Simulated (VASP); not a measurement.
# NaSe (Fm-3m) in VASP: a series of runs

One crystal, NaSe, is run at these levels: LDA, PBEsol, PBEsol+D3(BJ); tasks: relaxation of cell and atoms.

All numbers are computed with VASP 6.6.1; they aren't measurements. Logs are shortened: lines on timing, memory, paths and dates and some standing lists are left out, and cuts for length are marked.

**1. The structure**

It takes space group Fm-3m (No. 225, cubic). Conventional cell: a = 5.987 Å, b = 5.987 Å, c = 5.987 Å, α = 90.00°, β = 90.00°, γ = 90.00°. Na (site symmetry m-3m) has 6 Se at 2.99 Å as nearest neighbours. Se (site symmetry m-3m) is surrounded by 6 Na at 2.99 Å.

The cell comes from a database or a generator and needn't be the stable form of this composition.

**2. Relaxation of cell and atoms, LDA**

Contents of INCAR:

```
ALGO = Normal ; EDIFF = 1E-7
EDIFFG = -0.01 ; ENCUT = 600
IBRION = 2 ; ISIF = 3
ISMEAR = -1 ; LASPH = T
LCHARG = F ; LREAL = F
LWAVE = F ; NELM = 80
NSW = 60 ; PREC = Accurate
SIGMA = 0.15
```

Contents of KPOINTS:

```
k-points
0
Gamma
  7 7 7
```

Contents of POSCAR:

```
NaSe
1.0
    4.2331100000      0.0000000000      0.0000000000
    2.1165550000      3.6659807970      0.0000000000
    2.1165550000      1.2219935990      3.4563198417
Na Se
1 1
Direct
    0.0000000000      0.0000000000      0.0000000000
    0.5000000000      0.5000000000      0.5000000000
```

Potentials or basis: VASP PAW LDA potentials, release 64 (Na_pv, Se).

Run with:

```console
$ cat potpaw_LDA.64/Na_pv/POTCAR potpaw_LDA.64/Se/POTCAR > POTCAR
$ mpirun -np 1 vasp_std > vasp.out
```

OUTCAR:

```text
EDIFF = 1E-7
   EDIFFG = -0.01
   ENCUT = 600
   IBRION = 2
   ISIF = 3
   ISMEAR = -1
   LASPH = T
   LREAL = F
   NELM = 80
   NSW = 60
   PREC = Accurate

 ion  position               nearest neighbor table
   1  0.000  0.000  0.000-
   2  0.500  0.500  0.500-

  LATTYP: Found a face centered cubic cell.
 ALAT       =     5.9865215730

  Lattice vectors:

 A1 = (   4.2331100000,   0.0000000000,   0.0000000000)
 A2 = (   2.1165550000,   3.6659807970,   0.0000000000)
 A3 = (   2.1165550000,   1.2219935990,   3.4563198417)

Analysis of symmetry for initial positions (statically):
=====================================================================
 Subroutine PRICEL returns:
 Original cell was already a primitive cell.

 Routine SETGRP: Setting up the symmetry group for a
 face centered cubic supercell.

 Subroutine GETGRP returns: Found 48 space group operations
 (whereof 48 operations were pure point group operations)
 out of a pool of 48 trial point group operations.

The static configuration has the point symmetry O_h .

Analysis of symmetry for dynamics (positions and initial velocities):
=====================================================================
 Subroutine PRICEL returns:
 Original cell was already a primitive cell.

 Routine SETGRP: Setting up the symmetry group for a
 face centered cubic supercell.

 Subroutine GETGRP returns: Found 48 space group operations
 (whereof 48 operations were pure point group operations)
 out of a pool of 48 trial point group operations.

The dynamic configuration has the point symmetry O_h .

 Subroutine INISYM returns: Found 48 space group operations
 (whereof 48 operations are pure point group operations),
 and found     1 'primitive' translations

----------------------------------------------------------------------------------------

                                     Primitive cell

  volume of cell :      53.6369

  direct lattice vectors                    reciprocal lattice vectors
     4.233110000  0.000000000  0.000000000     0.236232935 -0.136389149 -0.096441692
     2.116555000  3.665980797  0.000000000     0.000000000  0.272778297 -0.096441692
     2.116555000  1.221993599  3.456319842     0.000000000  0.000000000  0.289325076

  length of vectors
     4.233110000  4.233110000  4.233110000     0.289325076  0.289325076  0.289325076

  position of ions in fractional coordinates (direct lattice)
     0.000000000  0.000000000  0.000000000
     0.500000000  0.500000000  0.500000000

[... 60 lines left out ...]
   NGXF,Y,Z  is equivalent  to a cutoff of  28.28, 28.28, 28.28 a.u.
 SYSTEM =  unknown system
   PREC   = accura    normal or accurate (medium, high low for compatibility)
   ISTART =      0    job   : 0-new  1-cont  2-samecut
   ICHARG =      2    charge: 1-file 2-atom 10-const
   ISPIN  =      1    spin polarized calculation?
   LNONCOLLINEAR =      F non collinear calculations
   LSORBIT =      F    spin-orbit coupling
   LASPH  =      T    aspherical Exc in radial PAW
   ENCUT  =  600.0 eV  44.10 Ry    6.64 a.u.   8.45  8.45  8.45*2*pi/ulx,y,z
   NELM   =     80;   NELMIN=  2; NELMDL= -5     # of ELM steps
   EDIFF  = 0.1E-06   stopping-criterion for ELM
   LREAL  =      F    real-space projection
   EDIFFG = -.1E-01   stopping-criterion for IOM
   NSW    =     60    number of steps for IOM
   IBRION =      2    ionic relax: 0-MD 1-quasi-New 2-CG
   NFREE  =      1    steps in history (QN), initial steepest desc. (CG)
   ISIF   =      3    stress and relaxation
   ISYM   =      2    0-nonsym 1-usesym 2-fastsym
   POTIM  = 0.5000    time-step for ionic-motion
   TEBEG  =    0.0;   TEEND  =   0.0 temperature during run
   PSTRESS=    0.0 pullay stress
   NELECT =      13.0000    total number of electrons
   NUPDOWN=      -1.0000    fix difference up-down
   EMIN   =  10.00;   EMAX   =-10.00  energy-range for DOS
   EFERMI =   0.00;   METHOD = LEGACY
   ISMEAR =    -1;   SIGMA  =   0.15  broadening in eV -4-tet -1-fermi 0-gaus
   EFERMI_NEDOS =   21; number of points for ismear=-14 and -15
   IALGO  =     38    algorithm
   IMIX   =      4    mixing-type and parameters
     AMIX     =   0.40;   BMIX     =  1.00
     AMIX_MAG =   1.60;   BMIX_MAG =  1.00
  volume/ion in A,a.u.               =      26.82       180.98
  Fermi-wavevector in a.u.,A,eV,Ry     =   1.020708  1.928858 14.175151  1.041844
  Thomas-Fermi vector in A             =   2.154292
   LORBIT       =      0    0 simple, 1 ext, 2 COOP (PROOUT), +10 PAW based schemes
   GGA     = CA    functional components
   LHFCALC =     F    Hartree Fock is set to
   AEXX    =    0.0000 exact exchange contribution
   IVDW    =     0    specifies the selected vdW correction
   LEPSILON=     F    determine dielectric tensor
   LRPA    =     F    only Hartree local field effects (RPA)
 conjugate gradient relaxation of ions
 non-spin polarized calculation
  energy-cutoff  :      600.00
  volume of cell :       53.64
 maximum number of plane-waves:      1814
 NGX is ok and might be reduce to    36
   NGX = 17   NGY = 17   NGZ = 17

--------------------------------------- Ionic step        1  -------------------------------------------

 number of electron      12.9999997 magnetization

 Free energy of the ion-electron system (eV)
  ---------------------------------------------------
  ext. energy  EPLUGINS =         0.00000000
  ---------------------------------------------------
  free energy    TOTEN  =        -6.42445111 eV

  energy without entropy =       -6.21527871  energy(sigma->0) =       -6.31986491

 E-fermi :  -0.0467     XC(G=0):  -8.4916

 val. band max:       -0.0739879309   @ k =  -0.4286   0.1429  -0.0000
 cond. band min:      -0.0230426439   @ k =   0.2857   0.1429  -0.0000
 fundamental gap:      0.0509452870
 Fermi energy:        -0.0466879430

 k-point     1 :       0.0000    0.0000    0.0000
  band No.  band energies     occupation
      1     -22.2417      2.00000
      2     -22.2417      2.00000
      3     -22.2417      2.00000
      4     -11.4874      2.00000
      5       0.3725      0.11524
      6       0.3725      0.11524
      7       0.3725      0.11524
      8       3.5328      0.00000
      9       8.5910      0.00000
     10       8.5910      0.00000
[... 352 lines left out ...]
--------------------------------------- Ionic step        4  -------------------------------------------

 number of electron      13.0000000 magnetization

 Free energy of the ion-electron system (eV)
  ---------------------------------------------------
  ext. energy  EPLUGINS =         0.00000000
  ---------------------------------------------------
  free energy    TOTEN  =        -6.48967600 eV

  energy without entropy =       -6.30427563  energy(sigma->0) =       -6.39697582

 E-fermi :   0.7363     XC(G=0):  -9.0317

 val. band max:        0.7132033270   @ k =  -0.4286   0.1429  -0.0000
 cond. band min:       0.7808784407   @ k =   0.2857   0.1429  -0.0000
 fundamental gap:      0.0676751137
 Fermi energy:         0.7363104336

 k-point     1 :       0.0000    0.0000    0.0000
  band No.  band energies     occupation
      1     -21.3046      2.00000
      2     -21.3046      2.00000
      3     -21.3046      2.00000
      4     -11.0353      2.00000
      5       1.2868      0.04968
      6       1.2868      0.04968
      7       1.2868      0.04968
      8       4.9446      0.00000
      9       9.5275      0.00000
     10       9.5275      0.00000
[... 274 lines left out ...]
  FREE ENERGIE OF THE ION-ELECTRON SYSTEM (eV)
  ---------------------------------------------------
  free  energy   TOTEN  =        -6.4896760002 eV

  energy  without entropy=       -6.3042756315  energy(sigma->0) =       -6.39697582

 reached required accuracy - stopping structural energy minimisation
```

It took 20 s on 1 thread of Intel Xeon Platinum 8559C (Emerald Rapids), shared host; peak memory 0.19 GiB.

What came out:

* Free energy: -6.4897 eV
* Relaxed volume: 23.50 Å³/atom
* Relaxed cell: a = 4.051 Å, b = 4.051 Å, c = 4.051 Å, α = 60.00°, β = 60.00°, γ = 60.00°
* Space group after relaxing (to 0.05 Å): Fm-3m (No. 225)
* Energy gained by relaxing: 32.6 meV/atom
* Ionic steps: 4
* Pressure after relaxing: 0.0 GPa
* Band gap on the k mesh: none (metal or under the smearing width)

The path:
```tsv
step	energy change (eV)	largest force (eV/Å)	pressure (GPa)	volume (Å³)
1	0.0000	0.0000	-2.79	53.64
2	-0.0493	0.0000	-1.57	50.09
3	-0.0650	0.0000	-0.21	47.38
4	-0.0652	0.0000	0.04	47.00
```

Final structure:
```
CELL_PARAMETERS angstrom
4.05083 0.00000 0.00000
2.02541 3.50812 0.00000
2.02541 1.16937 3.30749
ATOMIC_POSITIONS crystal
Na 0.00000 0.00000 0.00000
Se 0.50000 0.50000 0.50000
```

(Continued in part 2 of 2.)
